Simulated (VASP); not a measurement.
# YTe (I4/mmm) in VASP: further runs

The runs below take YTe through single point, with PBEsol.

Program: VASP 6.6.1. These are calculated values, not measurements. Logs are shortened: lines on timing, memory, paths and dates and some standing lists are left out, and cuts for length are marked.

### 1 The cell of the first run

It takes space group I4/mmm (No. 139, tetragonal). The conventional cell has a = 4.245 Å, b = 4.245 Å, c = 6.186 Å, α = 90.00°, β = 90.00°, γ = 90.00°. Y (site symmetry 4/mmm) has 6 Te at 3.00 to 3.09 Å within 4.0 Å. Within 4.0 Å of Te (site symmetry 4/mmm) lie 6 Y at 3.00 to 3.09 Å.

### 2 Single point, PBEsol (strain -0.015 along x and y, +0.015 along z)

File INCAR:

```
SYSTEM = YTe
PREC = Accurate
ENCUT = 520
EDIFF = 1E-6
ISMEAR = 0
SIGMA = 0.15
LREAL = .FALSE.
LASPH = .TRUE.
NELM = 60
ALGO = Normal
ISIF = 2
LWAVE = .FALSE.
LCHARG = .FALSE.
GGA = PS
NBANDS = 16
```

File KPOINTS:

```
regular mesh
0
G
  14 14 14
  0 0 0
```

File POSCAR:

```
YTe
1.0
    0.0000000000      3.0017875000      3.0932125000
    3.0017875000      0.0000000000      3.0932125000
    3.0017875000      3.0017875000      0.0000000000
Y Te
1 1
Direct
    0.0000000000      0.0000000000      0.0000000000
    0.5000000000      0.5000000000      0.5000000000
```

Potentials or basis: VASP PAW PBE potentials, release 64 (Y_sv, Te).

Run with:

```sh
cat potpaw_PBE.64/Y_sv/POTCAR potpaw_PBE.64/Te/POTCAR > POTCAR
mpirun -np 1 vasp_std > vasp.out
```

OUTCAR:

```text
SYSTEM = YTe
   PREC = Accurate
   ENCUT = 520
   EDIFF = 1E-6
   ISMEAR = 0
   LREAL = .FALSE.
   LASPH = .TRUE.
   NELM = 60
   ISIF = 2
   GGA = PS

 ion  position               nearest neighbor table
   1  0.000  0.000  0.000-   2 3.00   2 3.00   2 3.00   2 3.00   2 3.09   2 3.09
   2  0.500  0.500  0.500-   1 3.00   1 3.00   1 3.00   1 3.00   1 3.09   1 3.09

  LATTYP: Found a body centered tetragonal cell.
 ALAT       =     4.2451685939
 C/A-ratio  =     1.4572860567

  Lattice vectors:

 A1 = (  -3.0017875000,   0.0000000000,   3.0932125000)
 A2 = (   3.0017875000,   0.0000000000,   3.0932125000)
 A3 = (   0.0000000000,   3.0017875000,  -3.0932125000)

Analysis of symmetry for initial positions (statically):
=====================================================================
 Subroutine PRICEL returns:
 Original cell was already a primitive cell.

 Routine SETGRP: Setting up the symmetry group for a
 body centered tetragonal supercell.

 Subroutine GETGRP returns: Found 16 space group operations
 (whereof 16 operations were pure point group operations)
 out of a pool of 16 trial point group operations.

The static configuration has the point symmetry D_4h.

Analysis of symmetry for dynamics (positions and initial velocities):
=====================================================================
 Subroutine PRICEL returns:
 Original cell was already a primitive cell.

 Routine SETGRP: Setting up the symmetry group for a
 body centered tetragonal supercell.

 Subroutine GETGRP returns: Found 16 space group operations
 (whereof 16 operations were pure point group operations)
 out of a pool of 16 trial point group operations.

The dynamic configuration has the point symmetry D_4h.

 Subroutine INISYM returns: Found 16 space group operations
 (whereof 16 operations are pure point group operations),
 and found     1 'primitive' translations

----------------------------------------------------------------------------------------

                                     Primitive cell

  volume of cell :      55.7442

  direct lattice vectors                    reciprocal lattice vectors
     0.000000000  3.001787500  3.093212500    -0.166567420  0.166567420  0.161644245
     3.001787500  0.000000000  3.093212500     0.166567420 -0.166567420  0.161644245
     3.001787500  3.001787500  0.000000000     0.166567420  0.166567420 -0.161644245

  length of vectors
     4.310300658  4.310300658  4.245168594     0.285689120  0.285689120  0.285689120

  position of ions in fractional coordinates (direct lattice)
     0.000000000  0.000000000  0.000000000
     0.500000000  0.500000000  0.500000000

  ion indices of the primitive-cell ions
   primitive index   ion index
                 1           1
                 2           2

----------------------------------------------------------------------------------------

 KPOINTS: regular mesh

Automatic generation of k-mesh.
 Grid dimensions read from file:
 generate k-points for:   14   14   14

 Generating k-lattice:

  Cartesian coordinates                     Fractional coordinates (reciprocal lattice)
    -0.011897673  0.011897673  0.011546018     0.071428571 -0.000000000  0.000000000
     0.011897673 -0.011897673  0.011546018    -0.000000000  0.071428571  0.000000000
     0.011897673  0.011897673 -0.011546018     0.000000000  0.000000000  0.071428571

  Length of vectors
     0.020406366  0.020406366  0.020406366

  Shift w.r.t. Gamma in fractional coordinates (k-lattice)
     0.000000000  0.000000000  0.000000000

 Subroutine IBZKPT returns following result:
 ===========================================

 Found    244 irreducible k-points:

 Following reciprocal coordinates:
            Coordinates               Weight
  0.000000  0.000000  0.000000      1.000000
  0.071429  0.000000  0.000000      8.000000
  0.142857  0.000000  0.000000      8.000000
  0.214286  0.000000  0.000000      8.000000
  0.285714  0.000000  0.000000      8.000000
  0.357143  0.000000  0.000000      8.000000
[... 16 lines left out ...]
  0.214286  0.142857  0.000000      8.000000
  0.285714  0.142857  0.000000      8.000000
 [... further k-points ...]
   k-points           NKPTS =    244   k-points in BZ     NKDIM =    244   number of bands    NBANDS=     16
   number of dos      NEDOS =    301   number of ions     NIONS =      2
   total plane-waves  NPLWV =  32768
   dimension x,y,z NGX =    32 NGY =   32 NGZ =   32
   dimension x,y,z NGXF=    64 NGYF=   64 NGZF=   64
   ions per type =               1   1
   NGX,Y,Z   is equivalent  to a cutoff of  12.34, 12.34, 12.53 a.u.
   NGXF,Y,Z  is equivalent  to a cutoff of  24.68, 24.68, 25.06 a.u.
 SYSTEM =  YTe
   PREC   = accura    normal or accurate (medium, high low for compatibility)
   ISTART =      0    job   : 0-new  1-cont  2-samecut
   ICHARG =      2    charge: 1-file 2-atom 10-const
   ISPIN  =      1    spin polarized calculation?
   LNONCOLLINEAR =      F non collinear calculations
   LSORBIT =      F    spin-orbit coupling
   LASPH  =      T    aspherical Exc in radial PAW
   ENCUT  =  520.0 eV  38.22 Ry    6.18 a.u.   8.01  8.01  7.89*2*pi/ulx,y,z
   NELM   =     60;   NELMIN=  2; NELMDL= -5     # of ELM steps
   EDIFF  = 0.1E-05   stopping-criterion for ELM
   LREAL  =      F    real-space projection
   EDIFFG = 0.1E-04   stopping-criterion for IOM
   NSW    =      0    number of steps for IOM
   IBRION =     -1    ionic relax: 0-MD 1-quasi-New 2-CG
   NFREE  =      0    steps in history (QN), initial steepest desc. (CG)
   ISIF   =      2    stress and relaxation
   ISYM   =      2    0-nonsym 1-usesym 2-fastsym
   POTIM  = 0.5000    time-step for ionic-motion
   TEBEG  =    0.0;   TEEND  =   0.0 temperature during run
   PSTRESS=    0.0 pullay stress
   NELECT =      17.0000    total number of electrons
   NUPDOWN=      -1.0000    fix difference up-down
   EMIN   =  10.00;   EMAX   =-10.00  energy-range for DOS
   EFERMI =   0.00;   METHOD = LEGACY
   ISMEAR =     0;   SIGMA  =   0.15  broadening in eV -4-tet -1-fermi 0-gaus
   EFERMI_NEDOS =   21; number of points for ismear=-14 and -15
   IALGO  =     38    algorithm
   IMIX   =      4    mixing-type and parameters
     AMIX     =   0.40;   BMIX     =  1.00
     AMIX_MAG =   1.60;   BMIX_MAG =  1.00
  volume/ion in A,a.u.               =      27.87       188.09
  Fermi-wavevector in a.u.,A,eV,Ry     =   1.101940  2.082365 16.521169  1.214272
  Thomas-Fermi vector in A             =   2.238375
   LORBIT       =      0    0 simple, 1 ext, 2 COOP (PROOUT), +10 PAW based schemes
   GGA     = PS    functional components
   LHFCALC =     F    Hartree Fock is set to
   AEXX    =    0.0000 exact exchange contribution
   IVDW    =     0    specifies the selected vdW correction
   LEPSILON=     F    determine dielectric tensor
   LRPA    =     F    only Hartree local field effects (RPA)
 non-spin polarized calculation
 Gauss-broadening in eV      SIGMA  =   0.15
  energy-cutoff  :      520.00
  volume of cell :       55.74
 maximum number of plane-waves:      1519
   NGX = 17   NGY = 17   NGZ = 15

 number of electron      17.0000002 magnetization

 Free energy of the ion-electron system (eV)
  ---------------------------------------------------
  ext. energy  EPLUGINS =         0.00000000
  ---------------------------------------------------
  free energy    TOTEN  =       -13.07824168 eV

  energy without entropy =      -13.06440575  energy(sigma->0) =      -13.07132372

 E-fermi :   7.0088     XC(G=0): -10.1067

 val. band max:        7.0080120201   @ k =   0.3571   0.1429   0.0714
 cond. band min:       7.0192415561   @ k =  -0.0714   0.0714   0.0000
 fundamental gap:      0.0112295360
 Fermi energy:         7.0087971604

 k-point     1 :       0.0000    0.0000    0.0000
  band No.  band energies     occupation
      1     -36.6179      2.00000
      2     -16.6432      2.00000
      3     -16.6432      2.00000
      4     -16.6399      2.00000
      5      -6.3076      2.00000
      6       4.8085      2.00000
[... 8 lines left out ...]
     15      12.2169      0.00000
     16      17.1481      0.00000

 k-point     2 :       0.0714    0.0000    0.0000
  band No.  band energies     occupation
      1     -36.6175      2.00000
      2     -16.6505      2.00000
      3     -16.6433      2.00000
      4     -16.6411      2.00000
      5      -6.2588      2.00000
      6       4.4212      2.00000
[... 8 lines left out ...]
     15      12.4031      0.00000
     16      16.2885      0.00000

 k-point     3 :       0.1429    0.0000    0.0000
  band No.  band energies     occupation
      1     -36.6165      2.00000
      2     -16.6726      2.00000
      3     -16.6435      2.00000
      4     -16.6428      2.00000
      5      -6.1181      2.00000
      6       3.5745      2.00000
[... 8 lines left out ...]
     15      12.8761      0.00000
     16      15.2559      0.00000

 k-point     4 :       0.2143    0.0000    0.0000
  band No.  band energies     occupation
      1     -36.6150      2.00000
      2     -16.7043      2.00000
      3     -16.6449      2.00000
      4     -16.6438      2.00000
      5      -5.9025      2.00000
      6       2.6730      2.00000
[... 8 lines left out ...]
     15      13.2114      0.00000
     16      14.7231      0.00000

 k-point     5 :       0.2857    0.0000    0.0000
  band No.  band energies     occupation
      1     -36.6133      2.00000
      2     -16.7391      2.00000
      3     -16.6473      2.00000
      4     -16.6441      2.00000
      5      -5.6423      2.00000
      6       1.8520      2.00000
[... 8 lines left out ...]
     15      13.3705      0.00000
     16      13.9372      0.00000

 k-point     6 :       0.3571    0.0000    0.0000
  band No.  band energies     occupation
      1     -36.6118      2.00000
      2     -16.7700      2.00000
      3     -16.6494      2.00000
      4     -16.6444      2.00000
      5      -5.3827      2.00000
      6       1.1866      2.00000
[... 8 lines left out ...]
     15      12.9410      0.00000
     16      13.2917      0.00000

 k-point     7 :       0.4286    0.0000    0.0000
  band No.  band energies     occupation
      1     -36.6107      2.00000
      2     -16.7911      2.00000
      3     -16.6509      2.00000
      4     -16.6446      2.00000
      5      -5.1844      2.00000
      6       0.7444      2.00000
[... 8 lines left out ...]
     15      12.3890      0.00000
     16      12.7814      0.00000

 k-point     8 :       0.5000    0.0000    0.0000
  band No.  band energies     occupation
      1     -36.6104      2.00000
      2     -16.7986      2.00000
      3     -16.6514      2.00000
      4     -16.6446      2.00000
      5      -5.1090      2.00000
      6       0.5877      2.00000
[... 8 lines left out ...]
     15      12.3396      0.00000
     16      12.7403      0.00000

 k-point     9 :       0.0714    0.0714    0.0000
  band No.  band energies     occupation
      1     -36.6174      2.00000
      2     -16.6463      2.00000
      3     -16.6453      2.00000
      4     -16.6453      2.00000
      5      -6.2505      2.00000
      6       4.1616      2.00000
[... 8 lines left out ...]
     15      12.4492      0.00000
     16      16.3124      0.00000
[... 172 lines left out ...]
 k-point    19 :      -0.2143    0.0714    0.0000
  band No.  band energies     occupation
      1     -36.6141      2.00000
      2     -16.7198      2.00000
      3     -16.6521      2.00000
      4     -16.6405      2.00000
      5      -5.7751      2.00000
      6       2.2828      2.00000
[... 8 lines left out ...]
     15      13.3305      0.00000
     16      14.1778      0.00000

 k-point    20 :      -0.1429    0.0714    0.0000
  band No.  band energies     occupation
      1     -36.6157      2.00000
      2     -16.6882      2.00000
      3     -16.6484      2.00000
      4     -16.6407      2.00000
      5      -6.0050      2.00000
      6       3.0849      2.00000
[... 8 lines left out ...]
     15      13.1634      0.00000
     16      14.8130      0.00000

 k-point    21 :      -0.0714    0.0714    0.0000
  band No.  band energies     occupation
      1     -36.6169      2.00000
      2     -16.6636      2.00000
      3     -16.6441      2.00000
      4     -16.6416      2.00000
      5      -6.1736      2.00000
      6       3.8704      2.00000
[... 8 lines left out ...]
     15      12.6999      0.00000
     16      15.8659      0.00000

 k-point    22 :       0.1429    0.1429    0.0000
  band No.  band energies     occupation
      1     -36.6161      2.00000
      2     -16.6638      2.00000
      3     -16.6510      2.00000
      4     -16.6510      2.00000
      5      -6.0958      2.00000
      6       3.1535      2.00000
[... 8 lines left out ...]
     15      13.0769      0.00000
     16      14.7273      0.00000

 k-point    23 :       0.2143    0.1429    0.0000
  band No.  band energies     occupation
      1     -36.6150      2.00000
      2     -16.6833      2.00000
      3     -16.6542      2.00000
      4     -16.6521      2.00000
      5      -5.9639      2.00000
      6       2.6597      2.00000
[... 8 lines left out ...]
     15      13.4844      0.00000
     16      13.7964      0.00000

 k-point    24 :       0.2857    0.1429    0.0000
  band No.  band energies     occupation
      1     -36.6136      2.00000
      2     -16.7114      2.00000
      3     -16.6562      2.00000
      4     -16.6539      2.00000
      5      -5.7719      2.00000
      6       2.1495      2.00000
[... 8 lines left out ...]
     15      12.9496      0.00000
     16      13.9682      0.00000

 [... further k-points ...]

------------------------ aborting loop because EDIFF is reached ----------------------------------------

  FORCE on cell =-STRESS in cart. coord.  units (eV):
  Direction    XX          YY          ZZ          XY          YZ          ZX
  --------------------------------------------------------------------------------------
  -------------------------------------------------------------------------------------
  Total        0.8606922      0.8606922     -0.8332414      0.0000000      0.0000000     -0.0000000
  in kB       24.7376714     24.7376714    -23.9486914      0.0000000      0.0000000     -0.0000000
  external PRESSURE =       8.5088838 kB  Pullay stress =       0.0000000 kB

 VOLUME and BASIS-vectors are now :
 -----------------------------------------------------------------------------
  energy-cutoff  :      520.00
  volume of cell :       55.74
      direct lattice vectors                 reciprocal lattice vectors
     0.000000000  3.001787500  3.093212500    -0.166567420  0.166567420  0.161644245
     3.001787500  0.000000000  3.093212500     0.166567420 -0.166567420  0.161644245
     3.001787500  3.001787500  0.000000000     0.166567420  0.166567420 -0.161644245

 POSITION                                       TOTAL-FORCE (eV/Angst)
 -----------------------------------------------------------------------------------
      0.00000      0.00000      0.00000        -0.000000      0.000000     -0.000000
      3.00179      3.00179      3.09321         0.000000     -0.000000      0.000000
 -----------------------------------------------------------------------------------
    total drift:                                0.000000     -0.000000     -0.000000

  FREE ENERGIE OF THE ION-ELECTRON SYSTEM (eV)
  ---------------------------------------------------
  free  energy   TOTEN  =       -13.0782416824 eV

  energy  without entropy=      -13.0644057546  energy(sigma->0) =      -13.07132372
```

Run time: 88 s. Hardware: 1 thread of Intel Xeon Platinum 8488C (Sapphire Rapids), shared host; peak memory 0.38 GiB.

What came out:

```
Free energy            : -13.0782 eV
Pressure               : 0.9 GPa
Band gap on the k mesh : zero (an odd number of electrons rules out a gap without spin polarisation)
```

Caveat: the cell differs from its parent crystal (strain -0.015 along x and y, +0.015 along z); the PAW data sets were made with another functional, which shifts forces and pressure a little; spin-orbit coupling is left out, which moves the levels of the heavy elements.

### 3 Single point, PBEsol (strain -0.015 along x and y, +0.030 along z)

File INCAR:

```
ALGO = Normal
EDIFF = 1E-7
ENCUT = 520
GGA = PS
ISIF = 2
ISMEAR = 0
LASPH = T
LCHARG = F
LREAL = F
LWAVE = F
NBANDS = 16
NELM = 100
PREC = Accurate
SIGMA = 0.15
```

File KPOINTS:

```
k-points
0
Gamma
  14 14 14
```

File POSCAR:

```
YTe
1.0
    0.0000000000      3.0017875000      3.1389250000
    3.0017875000      0.0000000000      3.1389250000
    3.0017875000      3.0017875000      0.0000000000
Y Te
1 1
Direct
    0.0000000000      0.0000000000      0.0000000000
    0.5000000000      0.5000000000      0.5000000000
```

Potentials or basis: VASP PAW PBE potentials, release 64 (Y_sv, Te).

Run with:

```sh
cat potpaw_PBE.64/Y_sv/POTCAR potpaw_PBE.64/Te/POTCAR > POTCAR
mpirun -np 1 vasp_std > vasp.out
```

Wall time 1.7 min (1 thread of Intel Xeon Platinum 8488C (Sapphire Rapids), shared host); peak memory 0.38 GiB.

It converged, with:

* Free energy: -13.0604 eV
* Pressure: 0.0 GPa
* Band gap on the k mesh: zero (an odd number of electrons rules out a gap without spin polarisation)

Stress tensor (GPa, compression positive):
```
 2.19  0.00  0.00
 0.00  2.19  0.00
 0.00  0.00 -4.43
```

Levels at points of the mesh, in eV from the Fermi level:
```csv
k point,band 7,band 8,band 9,band 10,band 11,band 12
"(0.00, 0.00, 0.00)",-2.16,-2.16,-0.50,-0.16,-0.16,0.14
"(0.50, 0.00, 0.00)",-4.18,-4.16,1.53,1.73,1.83,1.94
"(0.50, 0.50, 0.00)",-3.19,-3.19,-1.96,1.19,1.54,2.57
"(0.50, 0.00, 0.50)",-3.42,-3.36,-1.94,1.19,1.54,2.42
```

Caveat: the cell differs from its parent crystal (strain -0.015 along x and y, +0.030 along z); the PAW data sets were made with another functional, which shifts forces and pressure a little; spin-orbit coupling is left out, which moves the levels of the heavy elements.
